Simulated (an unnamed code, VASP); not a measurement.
# BN in two plane-wave programs

One calculation is typed for both programs; each brings its own data sets. How far apart do they land? The cell is taken from a series of runs on this material, whose earlier steps may have relaxed, scaled, displaced or heated it; both programs get it as it stands.

Program: the unnamed code. Level of theory: plane waves, with VASP 6.6.1 beside it; LDA. Results are calculated unless marked as measured.

## Step 1: The starting structure

It takes space group R3m (No. 160, trigonal). The conventional cell has a = 2.489 Å, b = 2.489 Å, c = 9.679 Å, α = 90.00°, β = 90.00°, γ = 120.00°. B has 3 N at 1.44 Å nearest. Nearest to N lie 3 B at 1.44 Å. Farther neighbours and most contacts between anions are not listed.

## Step 2: unnamed code: relaxation of cell and atoms, LDA

Unnamed-code runs on norm-conserving files, of PseudoDojo where its log says so.

The relaxed volume is the usual yardstick between codes: in a stiff, nearly cubic crystal its relative difference is about their pressure difference at one cell divided by the bulk modulus.

input.yaml reads:

```yaml
crystal:
  lattice:
    - [1.2444137371, 0.7184626061, 3.2261883532]
    - [-1.2444137371, 0.7184626061, 3.2261883532]
    - [0.0, -1.4369252122, 3.2261883532]
  atoms:
    - { symbol: B, position: [0.9997382473, 0.9997382473, 0.9997382473] }
    - { symbol: "N", position: [0.3326947527, 0.3326947527, 0.3326947527] }
kpoints:
  mp_grid: { grid: [9, 9, 9] }
hamiltonian:
  xc: lda
  pseudopotentials: { kind: nc, accuracy: standard }
scf:
  occupations: { method: fixed }
output:
  forces: true
  stress: true
  eigenvalues: true
relax:
  adjacent_minimum: "off"
  f_tol: 0.001
  max_steps: 60
  cell: { stress_tol: 0.01 }
```

Command:

```console
$ dft run input.yaml --threads 4 --pin off --max-ram 7168MiB --backend cpu --events-out ev --progress --plain --runs-dir out
```

Numbers of over 12 decimals in the logs are rounded to 6 here.

What it wrote:

```text
basis.fft_grid_basis auto: the FFT boxes are laid along the combinations [[1, 0, -1], [0, 1, -1], [0, 0, 1]] of the cell's own vectors, 2.489, 2.489 and 3.532 Å long. The dense box has 30×30×40 points. Along the cell's own vectors, as sized, it would have 40×40×40, 1.78 times as many. Of the 6 symmetry operations that the crystal satisfies within crystal.symmetry.tolerance (time reversal apart; of a slab, those that  [...]
Engine: dft, x86_64-unknown-linux-gnu
Pseudopotentials: kind: nc
Pseudopotential: B, nc, valence charge 3, recommended cutoff 1034.032677 eV (normal), B.nc.paw (PseudoDojo's, or run here from an input of PseudoDojo's; its table is named by hamiltonian.pseudopotentials.accuracy)
Pseudopotential: N, nc, valence charge 5, recommended cutoff 1142.878222 eV (normal), N.nc.paw (PseudoDojo's, or run here from an input of PseudoDojo's; its table is named by hamiltonian.pseudopotentials.accuracy)
Functional definition: SPW92
  exchange = slater_x
  correlation = pw_c
Crystal: 2 atoms, lattice volume = 17.307 Å³
Basis set: ecut = 1142.878222 eV, 1505 PW (Γ), FFT grids on a1−a3, a2−a3, a3
Bands: 8, of which v1, the nominal top of the filled ones, is band 4 counted from 1 (3 counted from 0)
Symmetry: 6 space group operations
Space group: R3m (ITA 160), of the structure as read, at distance tolerance 2.6e-5 Å
k-points: 85 of 729 (time reversal used)
Non-local potential: B, projectors of the file, l = 0: 2, l = 1: 2
Non-local potential: N, projectors of the file, l = 0: 2, l = 1: 2
Initial density: superposition of atomic densities (chi_scale 0.1, normalization cell, long waves kept (reshape's long-wave potential 0.01 eV rms))
Initial wavefunctions: pseudopotential atomic-orbital guess
Functional: x = slater, c = lda
SCF iter   1: F=—  HF=-366.757136 eV  |F-HF|=—  |Δ(HF+E_count)|=         —  Δρ=1.58e-1  dr2=4.10e0  ethr=3.10e-3  ⟨swp⟩=6.1  Hψ=4958  notcnv=0  defer=163
preconditioner: auto → none  [insulator: Δε(μ)=5.727 eV  Ē_g=19.984 eV  n_scr=2 (ndim 8)  ℏωp=25.2 eV  f_vac=0.000  ε∞_Penn≈2.6]
SCF iter   2: F=—  HF=-365.374355 eV  |F-HF|=—  |Δ(HF+E_count)|=    1.38e0  Δρ=7.00e-2  dr2=4.67e-1  ethr=3.10e-3  ⟨swp⟩=3.0  Hψ=2153  notcnv=0  defer=165
SCF iter   3: F=—  HF=-365.231607 eV  |F-HF|=—  |Δ(HF+E_count)|=   1.43e-1  Δρ=2.23e-2  dr2=5.14e-2  ethr=3.10e-3  ⟨swp⟩=3.1  Hψ=1507  notcnv=0  defer=164
SCF iter   4: F=—  HF=-365.216613 eV  |F-HF|=—  |Δ(HF+E_count)|=   1.50e-2  Δρ=8.13e-3  dr2=6.31e-3  ethr=6.43e-4  ⟨swp⟩=1.8  Hψ=1102  notcnv=0  defer=165
SCF iter   5: F=—  HF=-365.214855 eV  |F-HF|=—  |Δ(HF+E_count)|=   1.76e-3  Δρ=1.13e-3  dr2=1.34e-4  ethr=7.89e-5  ⟨swp⟩=3.4  Hψ=1238  notcnv=0  defer=165
SCF iter   6: F=—  HF=-365.214822 eV  |F-HF|=—  |Δ(HF+E_count)|=   3.30e-5  Δρ=1.23e-4  dr2=1.61e-6  ethr=1.67e-6  ⟨swp⟩=2.2  Hψ=999  notcnv=0  defer=165
SCF iter   7: F=—  HF=-365.214822 eV  |F-HF|=—  |Δ(HF+E_count)|=   1.95e-7  Δρ=7.12e-6  dr2=3.00e-9  ethr=1.25e-9  ⟨swp⟩=8.9  Hψ=4445  notcnv=0
SCF iter   8: F=-365.214822 eV  HF=-365.214822 eV  |F-HF|=3.59e-11  |Δ(HF+E_count)|=  3.07e-10  Δρ=9.78e-7  dr2=6.71e-11  ethr=3.75e-11  ⟨swp⟩=2.0  Hψ=2219  notcnv=0
SCF 1 converged in 8 iterations: F = -365.214822 eV  dr2 = 6.71e-11
relax step   1: F+E_penalty+E_count = -365.21482165 eV  Δ(F+E_penalty+E_count) = +0.000e0 eV  max|allowed force component| = 2.394e-4 eV/Å  Δτ_max = 0.0000 Å  P = -0.019 GPa  Ω = 17.307 Å³  (8 SCF iters, dr2 threshold 1.00e-7 eV, accepted)
[...]
relax step   2: F+E_penalty+E_count = -365.21482268 eV  Δ(F+E_penalty+E_count) = -1.030e-6 eV  max|allowed force component| = 1.952e-4 eV/Å  Δτ_max = 0.0000 Å  P = -0.008 GPa  Ω = 17.301 Å³  energy of the carried Pulay correction = +5.675e-7 eV  (4 SCF iters, dr2 threshold 9.00e-10 eV, accepted)
[...]
relax step   3: F+E_penalty+E_count = -365.21482343 eV  Δ(F+E_penalty+E_count) = -7.494e-7 eV  max|allowed force component| = 6.587e-5 eV/Å  Δτ_max = 0.0000 Å  P = +0.001 GPa  Ω = 17.296 Å³  energy of the carried Pulay correction = +1.153e-6 eV  (6 SCF iters, accepted)
[...]
relax step   4: F+E_penalty+E_count = -365.21482241 eV  Δ(F+E_penalty+E_count) = +1.024e-6 eV  max|allowed force component| = 6.586e-5 eV/Å  Δτ_max = 0.0000 Å  P = +0.001 GPa  Ω = 17.296 Å³  stress off target by 1.62e-3 GPa  SCF on the basis re-selected at this cell (its energy is not comparable with the rows above)  (2 SCF iters)
basis re-selected at this cell: Δ(F+E_penalty+E_count) = +1.024e-6 eV, ΔP = -0.000 GPa vs the last step (what re-selecting the basis moved, of the pressure what is left beyond the Pulay correction that the steps carried, after the strain that the cell walked since its last selection, with what the two solves' SCF thresholds leave and, on support functions, any second-order correction that the steps lacked; it is no m [...]
SCF converged after 2 iterations
Free energy (F): -365.214822 eV
Harris-Foulkes:  -365.214822 eV  (|F-HF|=2.73e-12)
Internal energy: -365.214822 eV  (E = F + TS)
E sigma→0 (E₀):  -365.214822 eV
Fermi energy:    4.826614 eV
--- Per-component energies (eV) ---
  E_band       = -17.936621
  E_kinetic    = 256.910169
  E_local      = -319.615857  (includes V_loc(G=0)·N_el)
  E_nonlocal   = -32.035662
  E_hartree    = 105.251507
  E_xc         = -117.462908
  E_vxc        = -133.698283  (∫ρ·V_xc dr)
  E_ewald      = -258.262070
  E_smearing   = -0.000000  (= −TS)
  E_closure    = -0.000000  (closes the sum)
  Σ components = -365.214822   (vs F -365.214822, Δ=0.00e0)
--- Forces (eV/Å), atoms counted from 1 ---
  atom   1  B     -0.00000000     0.00000000    -0.00006590
  atom   2  N     -0.00000000     0.00000000     0.00006582
  max |Σ_I F_I| component: 7.83e-8 eV/Å
--- Stress (GPa, compression-positive) ---
        0.001615      -0.000000      -0.000000
       -0.000000       0.001615      -0.000000
       -0.000000      -0.000000      -0.000631
  P = ⅓ Tr σ = 0.0009 GPa (0.009 kbar)
--- Band table (eV; the first three rows and the last of 85) ---
  k-point 0: bands = ["-12.8570", "0.8220", "3.5748", "3.5748", "10.0450", "16.6707", "16.6707", "18.0568"]
  k-point 1: bands = ["-12.6068", "1.0761", "2.6124", "3.1279", "10.5367", "16.5545", "17.2450", "17.7137"]
  k-point 2: bands = ["-11.8815", "0.4016", "1.8334", "2.1775", "11.7408", "15.1798", "16.4957", "20.3738"]
  k-point 84: bands = ["-12.2374", "-1.3239", "2.6032", "3.0963", "15.0115", "16.3372", "17.6157", "18.4792"]
--- Relaxed structure (3 steps of the walk, 3 accepted, 1 SCFs on fresh bases) ---
  F+E_penalty+E_count = -365.21482241 eV   max|allowed force component| = 6.586e-5 eV/Å   (the final SCF, on the basis selected at the relaxed cell)
  cell:  # Å, volume = 17.2955 Å³
    - [1.244392, 0.718450, 3.224256]
    - [-1.244392, 0.718450, 3.224256]
    - [0, -1.436900, 3.224256]
  atoms:
    - { symbol: B, position: [0.999739, 0.999739, 0.999739] }
    - { symbol: N, position: [0.332694, 0.332694, 0.332694] }
```

Run time: 17 s. Hardware: 4 threads of Intel Xeon at 2.50GHz (Skylake/Cascade Lake), shared host; peak memory 0.37 GiB.

## Step 3: VASP: relaxation of cell and atoms, LDA

The same cell, functional (in two slightly different forms) and mesh now go to VASP, with its own data sets.

Lines of VASP's logs that name or quote its potential files are left out.

INCAR reads:

```
SYSTEM = BN
PREC = Accurate
ENCUT = 600
EDIFF = 1E-07
NELM = 120
ISMEAR = 0
SIGMA = 0.01
LREAL = .FALSE.
ALGO = Normal
GGA = CA
NBANDS = 10
LORBIT = 11
LWAVE = .FALSE.
LCHARG = .FALSE.
ISIF = 3
IBRION = 2
NSW = 80
EDIFFG = -0.005
LASPH = .TRUE.
GGA_COMPAT = .FALSE.
NELMIN = 4
EFERMI = MIDGAP
```

POSCAR reads:

```
BN
1.0
    1.2444140000      0.7184630000      3.2261880000
   -1.2444140000      0.7184630000      3.2261880000
    0.0000000000     -1.4369250000      3.2261880000
B N
1 1
Direct
    0.9997381590      0.9997381590      0.9997388548
    0.3326947317      0.3326947317      0.3326949632
```

KPOINTS reads:

```
Automatic mesh
0
Gamma
9 9 9
0 0 0
```

PAW data sets: B and N (LDA family, release 64).

Command:

```console
$ mpirun -np 1 vasp_std
```

What it wrote:

```text
[banner, memory and clock lines left out]
running    1 mpi-ranks, on    1 nodes
 distrk:  each k-point on    1 cores,    1 groups
 distr:  one band on    1 cores,    1 groups

 POSCAR found type information on POSCAR B N
 POSCAR found :  2 types and       2 ions
 LDA part: xc-table for (Slater(with rela. corr.)+CA(PZ))
 , standard interpolation
 POSCAR, INCAR and KPOINTS ok, starting setup
 FFT: planning ... GRIDC
 FFT: planning ... GRID_SOFT
 FFT: planning ... GRID
 WAVECAR not read
 entering main loop
       N       E                     dE             d eps       ncg     rms          rms(c)
DAV:   1     0.156110552341E+02    0.15611E+02   -0.52198E+03  1708   0.849E+02
DAV:   2    -0.204976207103E+02   -0.36109E+02   -0.34566E+02  2134   0.170E+02
DAV:   3    -0.213168558213E+02   -0.81924E+00   -0.81763E+00  2024   0.237E+01
DAV:   4    -0.213191822228E+02   -0.23264E-02   -0.23263E-02  1910   0.150E+00
DAV:   5    -0.213191905965E+02   -0.83737E-05   -0.83737E-05  1972   0.790E-02    0.788E+00
DAV:   6    -0.195489081711E+02    0.17703E+01   -0.60653E+00  1818   0.145E+01    0.351E+00
DAV:   7    -0.193516961839E+02    0.19721E+00   -0.21507E-01  1938   0.357E+00    0.207E+00
DAV:   8    -0.192944632528E+02    0.57233E-01   -0.14595E-01  1910   0.245E+00    0.234E-01
DAV:   9    -0.192940463238E+02    0.41693E-03   -0.24226E-03  1860   0.444E-01    0.130E-01
DAV:  10    -0.192940245345E+02    0.21789E-04   -0.15833E-04  1934   0.122E-01    0.220E-02
DAV:  11    -0.192940269752E+02   -0.24407E-05   -0.55682E-06  1944   0.172E-02    0.133E-02
DAV:  12    -0.192940267491E+02    0.22605E-06   -0.18620E-06  1876   0.914E-03    0.434E-04
DAV:  13    -0.192940267539E+02   -0.47376E-08   -0.37145E-08  1000   0.195E-03
   1 F= -.19294027E+02 E0= -.19294027E+02  d E =-.192940E+02
[...]
2 F= -.19293986E+02 E0= -.19293986E+02  d E =0.408983E-04
[...]
3 F= -.19294053E+02 E0= -.19294053E+02  d E =-.261558E-04
[...]
4 F= -.19294069E+02 E0= -.19294069E+02  d E =-.158862E-04
[...]
5 F= -.19294109E+02 E0= -.19294109E+02  d E =-.561540E-04
 curvature:  -2.79 expect dE=-0.270E-04 dE for cont linesearch -0.228E-04
 ZBRENT: increasing intervall
 opt :   8.7710  next Energy=   -19.294158 (dE=-0.105E-03)
 bond charge predicted
       N       E                     dE             d eps       ncg     rms          rms(c)
DAV:   1    -0.192954913237E+02   -0.13822E-02   -0.43224E-02  1776   0.156E+00    0.182E-01
DAV:   2    -0.192944040568E+02    0.10873E-02   -0.29121E-03  1824   0.330E-01    0.683E-02
DAV:   3    -0.192941968585E+02    0.20720E-03   -0.29739E-04  1910   0.122E-01    0.279E-02
DAV:   4    -0.192941560670E+02    0.40792E-04   -0.82577E-05  1934   0.592E-02    0.742E-03
DAV:   5    -0.192941555504E+02    0.51662E-06   -0.22833E-06  1974   0.115E-02    0.305E-03
DAV:   6    -0.192941554830E+02    0.67317E-07   -0.26698E-07  1816   0.377E-03
   6 F= -.19294155E+02 E0= -.19294155E+02  d E =-.102573E-03
 curvature:  -6.04 expect dE=-0.118E-04 dE for cont linesearch -0.596E-05
 trial: gam=-0.16007 g(F)=  0.529E-06 g(S)=  0.143E-05 ort = 0.461E-05 (trialstep = 0.246E+01)
 search vector abs. value=  0.104E-05
 reached required accuracy - stopping structural energy minimisation
```

OUTCAR, selected parts (step 3):

```text
ion  position               nearest neighbor table
   1  1.000  1.000  1.000-   2 1.44   2 1.44   2 1.44
   2  0.333  0.333  0.333-   1 1.44   1 1.44   1 1.44

  LATTYP: Found a trigonal (rhomboedric) cell.
 ALAT       =     3.5317197365
 COS(alpha) =     0.7516939463

 Subroutine GETGRP returns: Found  6 space group operations
 (whereof  6 operations were pure point group operations)

The static configuration has the point symmetry C_3v.

 Found     85 irreducible k-points:

   k-points           NKPTS =     85   k-points in BZ     NKDIM =     85   number of bands    NBANDS=     10

   dimension x,y,z NGX =    28 NGY =   28 NGZ =   28
   dimension x,y,z NGXF=    56 NGYF=   56 NGZF=   56

   ENCUT  =  600.0 eV  44.10 Ry    6.64 a.u.   7.05  7.05  7.05*2*pi/ulx,y,z

   NELECT =       8.0000    total number of electrons

 k-points in reciprocal lattice and weights: Automatic mesh
   0.00000000  0.00000000  0.00000000       0.001
   0.11111111  0.00000000  0.00000000       0.008
   0.22222222  0.00000000 -0.00000000       0.008
   0.33333333 -0.00000000  0.00000000       0.008
   0.44444444  0.00000000 -0.00000000       0.008
   0.11111111  0.11111111  0.00000000       0.008
   0.22222222  0.11111111 -0.00000000       0.016
   0.33333333  0.11111111  0.00000000       0.016
   0.44444444  0.11111111 -0.00000000       0.016
[...]
0.44444444  0.44444444  0.44444444       0.003
  -0.44444444  0.44444444  0.44444444       0.008

 average (electrostatic) potential at core
       1 -33.7680       2 -64.3761

 E-fermi :   4.5421

 k-point     1 :       0.0000    0.0000    0.0000
  band No.  band energies     occupation
      1     -15.2207      2.00000
      2      -1.4845      2.00000
      3       1.2262      2.00000
      4       1.2262      2.00000
      5       7.6964      0.00000
      6      14.2008      0.00000
      7      14.2009      0.00000
      8      15.7241      0.00000
      9      17.8227      0.00000
    ...

 k-point     2 :       0.1111    0.0000    0.0000
  band No.  band energies     occupation
      1     -14.9706      2.00000
      2      -1.2337      2.00000
      3       0.2629      2.00000
      4       0.7816      2.00000
      5       8.1906      0.00000
      6      14.0879      0.00000
      7      14.8967      0.00000
      8      15.2435      0.00000
      9      18.5400      0.00000
    ...

 k-point     3 :       0.2222    0.0000   -0.0000
  band No.  band energies     occupation
      1     -14.2454      2.00000
      2      -1.9485      2.00000
      3      -0.4846      2.00000
      4      -0.1629      2.00000
      5       9.3938      0.00000
      6      12.8096      0.00000
      7      14.0387      0.00000
      8      17.9072      0.00000
      9      19.9212      0.00000
    ...

  Total       -0.0028502     -0.0028502     -0.0065644     -0.0000000     -0.0000000     -0.0000000
  in kB       -0.2653749     -0.2653748     -0.6111989     -0.0000000     -0.0000001     -0.0000000
  external PRESSURE =      -0.3806496 kB  Pullay stress =       0.0000000 kB

  energy-cutoff  :      600.00
  volume of cell :       17.21
      direct lattice vectors                 reciprocal lattice vectors
     1.244942797  0.718768299  3.205034409     0.401624879  0.231878261  0.104003020
    -1.244942797  0.718768299  3.205034409    -0.401624879  0.231878261  0.104003020
    -0.000000000 -1.437535604  3.205034411     0.000000000 -0.463756523  0.104003092

 POSITION                                       TOTAL-FORCE (eV/Angst)
 -----------------------------------------------------------------------------------
     -0.00000     -0.00000      9.61286         0.000000     -0.000000     -0.002340
     -0.00000     -0.00000      3.19862        -0.000000      0.000000      0.002340
 -----------------------------------------------------------------------------------
    total drift:                               -0.000000      0.000169      0.000020

  FREE ENERGIE OF THE ION-ELECTRON SYSTEM (eV)
  ---------------------------------------------------
  free  energy   TOTEN  =       -19.2941554830 eV

  energy  without entropy=      -19.2941554830  energy(sigma->0) =      -19.29415548

 reached required accuracy - stopping structural energy minimisation

 total charge
# of ion       s       p       d       tot
------------------------------------------
    1        0.747   1.462   0.000   2.209
    2        1.214   2.777   0.000   3.991
--------------------------------------------------
tot          1.961   4.239   0.000   6.200

[... 3 further parts left out ...]
```

The run keeps the 6 symmetry operations of its start, so it cannot find a distortion of lower symmetry.

## Step 4: Side by side

Known differences besides the potentials themselves: the two LDA forms differ slightly; fixed occupations in the unnamed code, narrow Gaussian smearing in VASP; the cutoff is 1142.88 eV in the unnamed code and 600 eV in VASP; VASP's log shows a relativistic correction to its local exchange, the unnamed code's none; the unnamed code adds a Pulay correction to the stress that steers its cell, VASP none. Total energies have different zeros and are not compared.

The two programs side by side:

```csv
quantity,unnamed code,VASP,difference
volume (Å³),17.30,17.21,+0.51 %
"edge a after relaxation, in the typed setting (Å)",3.530,3.513,+0.49 %
```

[end of part 1 of 2]

[Lines on the potential files, build, host, timing and source positions are cut from VASP's logs without a mark.]

[Logs are printed without paths, hosts, clocks, repeated set-up lines and the standing remarks that a program may print on its own settings, such as how far it seeks lower states.]

[Hosts, paths, dates, database ids (printed as entryN), source tags and the programs' standing remarks are cut or masked in the printed files.]

[VASP runs that did not converge can be left out without a line of their own.]
